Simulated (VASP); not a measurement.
# MoS2 (P6_3/mmc) in VASP: single point with LDA

Aim: the single point of MoS2 with LDA.

All numbers are computed with VASP 6.6.1; they aren't measurements. Logs are shortened: lines on timing, memory, paths and dates and some standing lists are left out, and cuts for length are marked.

**What was measured.**

“Multiwavelength excitation Raman Scattering Analysis of bulk and 2 dimensional MoS2: Vibrational properties of atomically thin MoS2 layers”, 2015, arxiv:1506.03228 reports, for a bulk crystal of MoS2 at 300 K: band gap 1.3 eV (indirect).

How close the calculation comes is told below.

## (1) Starting point

Symmetry: P6_3/mmc, No. 194, hexagonal system. Conventional cell: a = 3.169 Å, b = 3.169 Å, c = 12.324 Å, α = 90.00°, β = 90.00°, γ = 120.00°. Around Mo (site symmetry -6m2) lie 6 S at 2.41 Å. S (site symmetry 3m) is surrounded by 3 Mo at 2.41 Å.

## (2) Single point, LDA

INCAR reads:

```
SYSTEM = MoS2
PREC = Accurate
ENCUT = 520
EDIFF = 1E-6
ISMEAR = 0
SIGMA = 0.01
LREAL = .False.
LASPH = .True.
NELM = 100
ALGO = Normal
ISIF = 2
LWAVE = .False.
LCHARG = .False.
GGA = CA
NBANDS = 35
LUSENCCL = .False.
```

KPOINTS reads:

```
Automatic mesh
0
Gamma
  6 6 2
  0 0 0
```

POSCAR reads:

```
MoS2
1.0
    3.1690000000      0.0000000000      0.0000000000
   -1.5845000000      2.7444345046      0.0000000000
    0.0000000000      0.0000000000     12.3240000000
Mo S
2 4
Direct
    0.3333333333      0.6666666667      0.2500000000
    0.6666666667      0.3333333333      0.7500000000
    0.3333333333      0.6666666667      0.6230000000
    0.6666666667      0.3333333333      0.1230000000
    0.3333333333      0.6666666667      0.8770000000
    0.6666666667      0.3333333333      0.3770000000
```

Potentials or basis: VASP PAW LDA potentials, release 64 (Mo_sv, S).

Command:

```bash
$ cat potpaw_LDA.64/Mo_sv/POTCAR potpaw_LDA.64/S/POTCAR > POTCAR
$ mpirun -np 1 vasp_std > vasp.out
```

OUTCAR:

```text
SYSTEM = MoS2
   PREC = Accurate
   ENCUT = 520
   EDIFF = 1E-6
   ISMEAR = 0
   LREAL = .False.
   LASPH = .True.
   NELM = 100
   ISIF = 2
   GGA = CA

 ion  position               nearest neighbor table
   1  0.333  0.667  0.250-   4 2.41   6 2.41   4 2.41   6 2.41   4 2.41   6 2.41
   2  0.667  0.333  0.750-   3 2.41   5 2.41   3 2.41   5 2.41   3 2.41   5 2.41
   3  0.333  0.667  0.623-   2 2.41   2 2.41   2 2.41
   4  0.667  0.333  0.123-   1 2.41   1 2.41   1 2.41
   5  0.333  0.667  0.877-   2 2.41   2 2.41   2 2.41
   6  0.667  0.333  0.377-   1 2.41   1 2.41   1 2.41

  LATTYP: Found a hexagonal cell.
 ALAT       =     3.1690000000
 C/A-ratio  =     3.8889239508

  Lattice vectors:

 A1 = (   3.1690000000,   0.0000000000,   0.0000000000)
 A2 = (  -1.5845000000,   2.7444345046,   0.0000000000)
 A3 = (   0.0000000000,   0.0000000000,  12.3240000000)

Analysis of symmetry for initial positions (statically):
=====================================================================
 Subroutine PRICEL returns:
 Original cell was already a primitive cell.

 Routine SETGRP: Setting up the symmetry group for a
 hexagonal supercell.

 Subroutine GETGRP returns: Found 24 space group operations
 (whereof 12 operations were pure point group operations)
 out of a pool of 24 trial point group operations.

The static configuration has the point symmetry D_3d.
 The point group associated with its full space group is D_6h.

Analysis of symmetry for dynamics (positions and initial velocities):
=====================================================================
 Subroutine PRICEL returns:
 Original cell was already a primitive cell.

 Routine SETGRP: Setting up the symmetry group for a
 hexagonal supercell.

 Subroutine GETGRP returns: Found 24 space group operations
 (whereof 12 operations were pure point group operations)
 out of a pool of 24 trial point group operations.

The dynamic configuration has the point symmetry D_3d.
 The point group associated with its full space group is D_6h.

 Subroutine INISYM returns: Found 24 space group operations
 (whereof 12 operations are pure point group operations),
 and found     1 'primitive' translations

----------------------------------------------------------------------------------------

                                     Primitive cell

  volume of cell :     107.1832

  direct lattice vectors                    reciprocal lattice vectors
     3.169000000  0.000000000  0.000000000     0.315556958  0.182186895 -0.000000000
    -1.584500000  2.744434505  0.000000000     0.000000000  0.364373789  0.000000000
     0.000000000  0.000000000 12.324000000     0.000000000 -0.000000000  0.081142486

  length of vectors
     3.169000000  3.169000000 12.324000000     0.364373789  0.364373789  0.081142486

  position of ions in fractional coordinates (direct lattice)
     0.333333333  0.666666667  0.250000000
     0.666666667  0.333333333  0.750000000
     0.333333333  0.666666667  0.623000000
     0.666666667  0.333333333  0.123000000
     0.333333333  0.666666667  0.877000000
     0.666666667  0.333333333  0.377000000

  ion indices of the primitive-cell ions
   primitive index   ion index
                 1           1
                 2           2
                 3           3
                 4           4
                 5           5
                 6           6

----------------------------------------------------------------------------------------

 KPOINTS: Automatic mesh

Automatic generation of k-mesh.
 Grid dimensions read from file:
 generate k-points for:    6    6    2

 Generating k-lattice:

  Cartesian coordinates                     Fractional coordinates (reciprocal lattice)
     0.052592826  0.030364482 -0.000000000     0.166666667  0.000000000  0.000000000
     0.000000000  0.060728965  0.000000000     0.000000000  0.166666667  0.000000000
     0.000000000 -0.000000000  0.040571243     0.000000000  0.000000000  0.500000000

  Length of vectors
     0.060728965  0.060728965  0.040571243

  Shift w.r.t. Gamma in fractional coordinates (k-lattice)
     0.000000000  0.000000000  0.000000000

 Subroutine IBZKPT returns following result:
 ===========================================

 Found     14 irreducible k-points:

 Following reciprocal coordinates:
            Coordinates               Weight
  0.000000  0.000000  0.000000      1.000000
  0.166667  0.000000  0.000000      6.000000
  0.333333  0.000000  0.000000      6.000000
  0.500000  0.000000  0.000000      3.000000
  0.166667  0.166667  0.000000      6.000000
  0.333333  0.166667  0.000000     12.000000
  0.333333  0.333333  0.000000      2.000000
  0.000000  0.000000  0.500000      1.000000
  0.166667  0.000000  0.500000      6.000000
  0.333333  0.000000  0.500000      6.000000
  0.500000  0.000000  0.500000      3.000000
  0.166667  0.166667  0.500000      6.000000
  0.333333  0.166667  0.500000     12.000000
  0.333333  0.333333  0.500000      2.000000
   k-points           NKPTS =     14   k-points in BZ     NKDIM =     14   number of bands    NBANDS=     35
   number of dos      NEDOS =    301   number of ions     NIONS =      6
   total plane-waves  NPLWV =  55296
   dimension x,y,z NGX =    24 NGY =   24 NGZ =   96
   dimension x,y,z NGXF=    48 NGYF=   48 NGZF=  192
   ions per type =               2   4
   NGX,Y,Z   is equivalent  to a cutoff of  12.59, 12.59, 12.95 a.u.
   NGXF,Y,Z  is equivalent  to a cutoff of  25.18, 25.18, 25.90 a.u.
 SYSTEM =  MoS2
   PREC   = accura    normal or accurate (medium, high low for compatibility)
   ISTART =      0    job   : 0-new  1-cont  2-samecut
   ICHARG =      2    charge: 1-file 2-atom 10-const
   ISPIN  =      1    spin polarized calculation?
   LNONCOLLINEAR =      F non collinear calculations
   LSORBIT =      F    spin-orbit coupling
   LASPH  =      T    aspherical Exc in radial PAW
   ENCUT  =  520.0 eV  38.22 Ry    6.18 a.u.   5.89  5.89 22.91*2*pi/ulx,y,z
   NELM   =    100;   NELMIN=  2; NELMDL= -5     # of ELM steps
   EDIFF  = 0.1E-05   stopping-criterion for ELM
   LREAL  =      F    real-space projection
   EDIFFG = 0.1E-04   stopping-criterion for IOM
   NSW    =      0    number of steps for IOM
   IBRION =     -1    ionic relax: 0-MD 1-quasi-New 2-CG
   NFREE  =      0    steps in history (QN), initial steepest desc. (CG)
   ISIF   =      2    stress and relaxation
   ISYM   =      2    0-nonsym 1-usesym 2-fastsym
   POTIM  = 0.5000    time-step for ionic-motion
   TEBEG  =    0.0;   TEEND  =   0.0 temperature during run
   PSTRESS=    0.0 pullay stress
   NELECT =      52.0000    total number of electrons
   NUPDOWN=      -1.0000    fix difference up-down
   EMIN   =  10.00;   EMAX   =-10.00  energy-range for DOS
   EFERMI =   0.00;   METHOD = LEGACY
   ISMEAR =     0;   SIGMA  =   0.01  broadening in eV -4-tet -1-fermi 0-gaus
   EFERMI_NEDOS =   21; number of points for ismear=-14 and -15
   IALGO  =     38    algorithm
   IMIX   =      4    mixing-type and parameters
     AMIX     =   0.40;   BMIX     =  1.00
     AMIX_MAG =   1.60;   BMIX_MAG =  1.00
  volume/ion in A,a.u.               =      17.86       120.55
  Fermi-wavevector in a.u.,A,eV,Ry     =   1.286373  2.430893 22.514325  1.654756
  Thomas-Fermi vector in A             =   2.418452
   LORBIT       =      0    0 simple, 1 ext, 2 COOP (PROOUT), +10 PAW based schemes
   GGA     = CA    functional components
   LHFCALC =     F    Hartree Fock is set to
   AEXX    =    0.0000 exact exchange contribution
   IVDW    =     0    specifies the selected vdW correction
   LEPSILON=     F    determine dielectric tensor
   LRPA    =     F    only Hartree local field effects (RPA)
 non-spin polarized calculation
 Gauss-broadening in eV      SIGMA  =   0.01
  energy-cutoff  :      520.00
  volume of cell :      107.18
 maximum number of plane-waves:      2908
 NGX is ok and might be reduce to    24
   NGX = 11   NGY = 11   NGZ = 45

 number of electron      51.9999996 magnetization

 Free energy of the ion-electron system (eV)
  ---------------------------------------------------
  ext. energy  EPLUGINS =         0.00000000
  ---------------------------------------------------
  free energy    TOTEN  =       -48.88704317 eV

  energy without entropy =      -48.88704317  energy(sigma->0) =      -48.88704317

 E-fermi :   7.4297     XC(G=0): -11.1178

 val. band max:        7.3542460066   @ k =   0.0000   0.0000   0.0000
 cond. band min:       8.1762651233   @ k =   0.1667   0.1667   0.0000
 fundamental gap:      0.8220191166
 Fermi energy:         7.4296874163

 k-point     1 :       0.0000    0.0000    0.0000
  band No.  band energies     occupation
      1     -53.8102      2.00000
      2     -53.8102      2.00000
      3     -28.1642      2.00000
      4     -28.1641      2.00000
      5     -27.9248      2.00000
      6     -27.9248      2.00000
[... 27 lines left out ...]
     34       9.7941      0.00000
     35      12.7920      0.00000

 k-point     2 :       0.1667    0.0000    0.0000
  band No.  band energies     occupation
      1     -53.8000      2.00000
      2     -53.8000      2.00000
      3     -28.1443      2.00000
      4     -28.1442      2.00000
      5     -28.0259      2.00000
      6     -28.0259      2.00000
[... 27 lines left out ...]
     34      10.1213      0.00000
     35      14.2868      0.00000

 k-point     3 :       0.3333    0.0000    0.0000
  band No.  band energies     occupation
      1     -53.7795      2.00000
      2     -53.7795      2.00000
      3     -28.2236      2.00000
      4     -28.2236      2.00000
      5     -28.1044      2.00000
      6     -28.1043      2.00000
[... 27 lines left out ...]
     34      10.9505      0.00000
     35      13.8667      0.00000
[... 343 lines left out ...]
 k-point    13 :       0.3333    0.1667    0.5000
  band No.  band energies     occupation
      1     -53.7692      2.00000
      2     -53.7692      2.00000
      3     -28.2709      2.00000
      4     -28.2709      2.00000
      5     -28.0843      2.00000
      6     -28.0843      2.00000
[... 27 lines left out ...]
     34      11.1126      0.00000
     35      13.8025      0.00000

 k-point    14 :       0.3333    0.3333    0.5000
  band No.  band energies     occupation
      1     -53.7641      2.00000
      2     -53.7641      2.00000
      3     -28.2226      2.00000
      4     -28.2226      2.00000
      5     -28.1778      2.00000
      6     -28.1778      2.00000
[... 27 lines left out ...]
     34      11.4787      0.00000
     35      13.9475      0.00000

------------------------ aborting loop because EDIFF is reached ----------------------------------------

  FORCE on cell =-STRESS in cart. coord.  units (eV):
  Direction    XX          YY          ZZ          XY          YZ          ZX
  --------------------------------------------------------------------------------------
  -------------------------------------------------------------------------------------
  Total       -3.8275913     -3.8275913     -3.5409939     -0.0000000      0.0000000     -0.0000000
  in kB      -57.2149257    -57.2149257    -52.9308620     -0.0000000      0.0000000     -0.0000000
  external PRESSURE =     -55.7869045 kB  Pullay stress =       0.0000000 kB

 VOLUME and BASIS-vectors are now :
 -----------------------------------------------------------------------------
  energy-cutoff  :      520.00
  volume of cell :      107.18
      direct lattice vectors                 reciprocal lattice vectors
     3.169000000  0.000000000  0.000000000     0.315556958  0.182186895 -0.000000000
    -1.584500000  2.744434505  0.000000000     0.000000000  0.364373789  0.000000000
     0.000000000  0.000000000 12.324000000     0.000000000 -0.000000000  0.081142486

 POSITION                                       TOTAL-FORCE (eV/Angst)
 -----------------------------------------------------------------------------------
     -0.00000      1.82962      3.08100        -0.000000      0.000000      0.000000
      1.58450      0.91481      9.24300         0.000000      0.000000      0.000000
     -0.00000      1.82962      7.67785        -0.000000     -0.000000      0.459794
      1.58450      0.91481      1.51585         0.000000      0.000000      0.459794
     -0.00000      1.82962     10.80815        -0.000000     -0.000000     -0.459794
      1.58450      0.91481      4.64615         0.000000     -0.000000     -0.459794
 -----------------------------------------------------------------------------------
    total drift:                               -0.000000      0.000000     -0.000000

  FREE ENERGIE OF THE ION-ELECTRON SYSTEM (eV)
  ---------------------------------------------------
  free  energy   TOTEN  =       -48.8870431663 eV

  energy  without entropy=      -48.8870431663  energy(sigma->0) =      -48.88704317
```

It took 51 s on 1 × NVIDIA H100 80GB with 1 thread of AMD EPYC 7R13 (Zen 3), shared host; peak memory 1.3 GiB.

What came out:

* Free energy: -48.8870 eV
* Pressure: -5.6 GPa
* Largest force: 0.460 eV/Å
* Band gap on the k mesh: 0.82 eV, indirect (least direct gap 1.65 eV)

Forces on the atoms (eV/Å):
```
Mo   0.000  0.000  0.000
Mo   0.000  0.000  0.000
S    0.000  0.000  0.460
S    0.000  0.000  0.460
S    0.000  0.000 -0.460
S    0.000  0.000 -0.460
```

## (3) Against experiment

Step 2. Measured gap of MoS2: 1.3 eV (indirect; 300 K; “Multiwavelength excitation Raman Scattering Analysis of bulk and 2 dimensional MoS2: Vibrational properties of atomically thin MoS2 layers”, 2015, arxiv:1506.03228). This calculation gives 0.82 eV (-0.48 eV). Spin-orbit coupling on Mo is left out. The value is that of LDA on a finite k mesh, which can miss the band edges, without temperature or zero-point motion. Semilocal functionals fall short of measured gaps as a rule.
